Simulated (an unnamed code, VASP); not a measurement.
# Cross-check of Te2W between VASP and the unnamed code, part 2 of 2

One calculation is typed for both programs; each brings its own data sets. How far apart do they land? Of the first pair: The structure shown is the start of the unnamed-code relaxation below; VASP solves that cell, so the two are compared at the walk's first step.

VASP 6.6.1 and the unnamed code.

So far: Starting point; the unnamed code: relaxation, PBE; VASP: single point, PBE, start cell, pair 1.

### Step 3. VASP: single point, PBE, start cell, pair 1 (continued)

Level of this step: PBE, no spin polarisation; plane waves and PAW (W, Te) (VASP).

Numbers of over 12 decimals in the logs are rounded to 6 here.

Parts of OUTCAR (step 3):

```text
ion  position               nearest neighbor table
   1  0.000  0.667  0.315-   3 2.76   3 2.76   3 2.76   2 2.76   2 2.76   2 2.76
   2  0.000  0.000  0.374-   1 2.76   1 2.76   1 2.76   3 3.67
   3  0.000  0.000  0.256-   1 2.76   1 2.76   1 2.76   2 3.67

  LATTYP: Found a hexagonal cell.
 ALAT       =     3.5771093856
 C/A-ratio  =     8.7028674956

 Subroutine GETGRP returns: Found 12 space group operations
 (whereof  6 operations were pure point group operations)

The static configuration has the point symmetry C_3v.
 The point group associated with its full space group is D_3h.

 Found     27 irreducible k-points:

   k-points           NKPTS =     27   k-points in BZ     NKDIM =     27   number of bands    NBANDS=     15

   dimension x,y,z NGX =    28 NGY =   48 NGZ =  240
   dimension x,y,z NGXF=    56 NGYF=   96 NGZF=  480

   ENCUT  =  520.0 eV  38.22 Ry    6.18 a.u.   6.65 11.52 57.88*2*pi/ulx,y,z

   NELECT =      18.0000    total number of electrons

 k-points in reciprocal lattice and weights: Automatic mesh
   0.00000000  0.00000000  0.00000000       0.004
   0.06666667 -0.00000000  0.00000000       0.027
   0.13333333 -0.00000000  0.00000000       0.027
   0.20000000 -0.00000000  0.00000000       0.027
   0.26666667 -0.00000000  0.00000000       0.027
   0.33333333 -0.00000000  0.00000000       0.009
   0.40000000 -0.00000000  0.00000000       0.027
   0.46666667 -0.00000000  0.00000000       0.027
   0.00000000  0.06666667  0.00000000       0.027
[...]
0.33333333  0.26666667  0.00000000       0.053
   0.00000000  0.33333333  0.00000000       0.027

 dipolmoment           0.000000      0.000000     -0.000005 electrons x Angstroem

 average (electrostatic) potential at core
       1 -47.8330       2 -96.3475       3 -96.3474

 E-fermi :  -1.5688

 k-point     1 :       0.0000    0.0000    0.0000
  band No.  band energies     occupation
    ...
      5      -3.8521      2.00000
      6      -3.8521      2.00000
      7      -2.9860      2.00000
      8      -2.9860      2.00000
      9      -2.6147      2.00000
     10       0.8660      0.00000
     11       0.8660      0.00000
     12       1.0984      0.00000
     13       1.0984      0.00000
     14       1.7569      0.00000
    ...

 k-point     2 :       0.0667   -0.0000    0.0000
  band No.  band energies     occupation
    ...
      5      -4.3065      2.00000
      6      -3.7096      2.00000
      7      -3.3001      2.00000
      8      -2.9605      2.00000
      9      -2.6415      2.00000
     10       0.2493      0.00000
     11       0.3065      0.00000
     12       0.7195      0.00000
     13       1.0647      0.00000
     14       2.1291      0.00000
    ...

 k-point     3 :       0.1333   -0.0000    0.0000
  band No.  band energies     occupation
    ...
      5      -4.8232      2.00000
      6      -4.2455      2.00000
      7      -3.5375      2.00000
      8      -3.0430      2.00000
      9      -2.7771      2.00000
     10      -0.5529      0.00000
     11      -0.0715      0.00000
     12      -0.0447      0.00000
     13       1.3804      0.00000
     14       2.7193      0.00000
    ...

  Total       -1.1088175     -1.1088180     -1.6045436     -0.0000002      0.0000000      0.0000000
  in kB       -5.1496887     -5.1496911     -7.4519931     -0.0000008      0.0000000      0.0000000
  external PRESSURE =      -5.9171243 kB  Pullay stress =       0.0000000 kB

  energy-cutoff  :      520.00
  volume of cell :      344.98
      direct lattice vectors                 reciprocal lattice vectors
     3.577109000  0.000000000  0.000000000     0.279555362 -0.484204020  0.000000000
     5.365664000  3.097868000  0.000000000     0.000000000  0.322802650  0.000000000
     0.000000000  0.000000000 31.131109000     0.000000000  0.000000000  0.032122209

 POSITION                                       TOTAL-FORCE (eV/Angst)
 -----------------------------------------------------------------------------------
      3.57711      2.06525      9.80259        -0.000000     -0.000000     -0.000000
      0.00000      0.00000     11.63537        -0.000000      0.000000     -0.434491
      0.00000      0.00000      7.96982         0.000000      0.000000      0.434491
 -----------------------------------------------------------------------------------
    total drift:                               -0.000005     -0.000008     -0.000630

  FREE ENERGIE OF THE ION-ELECTRON SYSTEM (eV)
  ---------------------------------------------------
  free  energy   TOTEN  =       -19.4647535067 eV

  energy  without entropy=      -19.4647526041  energy(sigma->0) =      -19.46475306

 vacuum level on the upper side and lower side of the slab         2.574         2.575

 total charge
# of ion       s       p       d       tot
------------------------------------------
    1        0.498   0.489   4.071   5.058
    2        1.380   1.977   0.060   3.417
    3        1.380   1.977   0.060   3.417
--------------------------------------------------
tot          3.258   4.444   4.191  11.892

[... 3 further parts left out ...]
```

### Step 4. Comparison

Known differences besides the potentials themselves: the unnamed code cuts the interaction across the vacuum, VASP repeats the sheet with a dipole correction (LDIPOL); the data sets hold 46 valence electrons in the unnamed code (on its default PAW (the set named soft_2) files) and 18 in VASP; the cutoff is 420 eV in the unnamed code and 520 eV in VASP. Total energies have different zeros and are not compared.

Forces (eV/Å; atoms numbered as in POSCAR):

| atom | unnamed code x, y, z | VASP x, y, z |
| --- | --- | --- |
| W1 | 0.000, 0.000, 0.000 | 0.000, 0.000, 0.000 |
| Te2 | 0.000, 0.000, -0.361 | 0.000, 0.000, -0.434 |
| Te3 | 0.000, 0.000, 0.361 | 0.000, 0.000, 0.434 |

The forces differ by 35 meV/Å r.m.s., which is 16.8 % of the r.m.s. force of 0.205 eV/Å (both taken over all components). Where the cell holds vacuum, a pressure given here is an average over it and none of the material.

### Step 5. The unnamed code: relaxation, PBE

This run makes the geometry at which the two programs are then compared.

The structure compared here is the end of the unnamed-code relaxation.

This is the run of step 2 again, met here at its other cell.

### Step 6. VASP: single point, PBE, relaxed cell, pair 2

The same cell, functional, mesh and smearing now go to VASP, with its own data sets.

Input file INCAR:

```
SYSTEM = Te2W
PREC = Accurate
ENCUT = 520
EDIFF = 1E-06
NELM = 120
ISMEAR = -1
SIGMA = 0.05
LREAL = .FALSE.
ALGO = Normal
GGA = PE
NBANDS = 15
LASPH = .TRUE.
LORBIT = 11
LWAVE = .FALSE.
LCHARG = .FALSE.
ISIF = 2
LDIPOL = .TRUE.
IDIPOL = 3
DIPOL = 0.5 0.5 0.315
LVHAR = .TRUE.
GGA_COMPAT = .FALSE.
EFERMI = MIDGAP
NELMDL = -8
KPAR = 2
```

Input file POSCAR:

```
Te2W
1.0
    3.5581771728      0.0000000057      0.0000000000
    5.3372657542      3.0814718314      0.0000000000
    0.0000000000      0.0000000000     31.1311094053
W Te
1 2
Direct
    0.0000000000      0.6666666667      0.3148809852
    0.0000000000      0.0000000000      0.3731410806
    0.0000000000      0.0000000000      0.2566208898
```

Input file KPOINTS:

```
Automatic mesh
0
Gamma
15 15 1
0 0 0
```

Potentials, in the order of the species: W and Te (PBE family, release 64).

The run is started by

```
$ mpirun -np 2 vasp_std
```

What it wrote:

```text
[... set-up lines as in an earlier step ...]
 entering main loop
       N       E                     dE             d eps       ncg     rms          rms(c)
DAV:   1     0.117491108467E+03    0.11749E+03   -0.51323E+03   810   0.811E+02
DAV:   2    -0.602232095201E+01   -0.12351E+03   -0.11517E+03  1323   0.137E+02
DAV:   3    -0.198032995677E+02   -0.13781E+02   -0.13487E+02  1153   0.557E+01
DAV:   4    -0.202331939204E+02   -0.42989E+00   -0.42587E+00  1072   0.128E+01
[...]
DAV:  24    -0.194815889536E+02   -0.42150E-05   -0.13756E-07   699   0.159E-03    0.707E-04
DAV:  25    -0.194815901727E+02   -0.12190E-05   -0.27036E-08   741   0.830E-04    0.102E-03
DAV:  26    -0.194815907082E+02   -0.53555E-06   -0.64203E-09   727   0.350E-04
   1 F= -.19481591E+02 E0= -.19481590E+02  d E =-.773241E-06
```

Parts of OUTCAR (step 6):

```text
  Total       -0.2289435     -0.2289435     -0.2646862      0.0000000      0.0000000      0.0000000
  in kB       -1.0746290     -1.0746290     -1.2424001      0.0000000      0.0000000      0.0000000
  external PRESSURE =      -1.1305527 kB  Pullay stress =       0.0000000 kB

 POSITION                                       TOTAL-FORCE (eV/Angst)
 -----------------------------------------------------------------------------------
      3.55818      2.05431      9.80259        -0.000000      0.000000      0.000000
      0.00000      0.00000     11.61630         0.000000     -0.000000     -0.069621
      0.00000      0.00000      7.98889         0.000000     -0.000000      0.069621
 -----------------------------------------------------------------------------------
    total drift:                                0.000000      0.000000      0.000017

  FREE ENERGIE OF THE ION-ELECTRON SYSTEM (eV)
  ---------------------------------------------------
  free  energy   TOTEN  =       -19.4815907082 eV

  energy  without entropy=      -19.4815899350  energy(sigma->0) =      -19.48159032

[... 1 part as in an earlier step ...]

[... 2 further parts left out ...]
[key lines of the parts left out:]
E-fermi :  -1.5595
```

### Step 7. Side by side

What differs besides the data sets and the points named for the pairs above, as far as they apply: the data sets hold 46 valence electrons in the unnamed code (on its default PAW (the set named soft_2) files) and 18 in VASP. Total energies have different zeros and are not compared.

Compared:

| quantity | unnamed code | VASP | difference |
| --- | --- | --- | --- |
| gap on the k mesh (eV) | 1.062 | 1.052 | +0.009 |

Forces (eV/Å; atoms numbered as in POSCAR):

| atom | unnamed code x, y, z | VASP x, y, z |
| --- | --- | --- |
| W1 | 0.000, 0.000, 0.000 | 0.000, 0.000, 0.000 |
| Te2 | 0.000, 0.000, 0.002 | 0.000, 0.000, -0.070 |
| Te3 | 0.000, 0.000, -0.002 | 0.000, 0.000, 0.070 |

The forces differ by 34 meV/Å r.m.s., where the r.m.s. force is 0.001 eV/Å in the unnamed code and 0.033 eV/Å in VASP: the atoms lie near their places of rest in the unnamed code, so a percentage would say little (all taken over all components). A gap on the mesh is an upper bound, since the band edges may lie between its points; neither run holds spin-orbit coupling, which can move the band edges of a compound of W. Where the cell holds vacuum, a pressure given here is an average over it and none of the material.

### Step 8. What came out

```
r.m.s. force difference (single point, PBE, start cell, pair 1)   : 17 % of the r.m.s. force
r.m.s. force difference (single point, PBE, relaxed cell, pair 2) : 34 meV/Å
```

**Reading.** The r.m.s. force difference is 17 % of the r.m.s. force (single point, PBE, start cell, pair 1), beyond the 3 % picked in this series as the mark of a large difference. The data sets hold unlike numbers of valence electrons (46 in the unnamed code and 18 in VASP), so part of the differences may come from the potentials. What causes the difference of the single point, PBE, start cell, pair 1 pair stays open here. What causes the difference of the single point, PBE, relaxed cell, pair 2 pair stays open here. How closely two codes agree says nothing of how well the functional describes the real material.

[Lines on the potential files, build, host, timing and source positions are cut from VASP's logs without a mark.]

[Logs are printed without paths, hosts, clocks, repeated set-up lines and the standing remarks that a program may print on its own settings, such as how far it seeks lower states.]

[Hosts, paths, dates, database ids (printed as entryN), source tags and the programs' standing remarks are cut or masked in the printed files.]

[VASP runs that did not converge can be left out without a line of their own.]
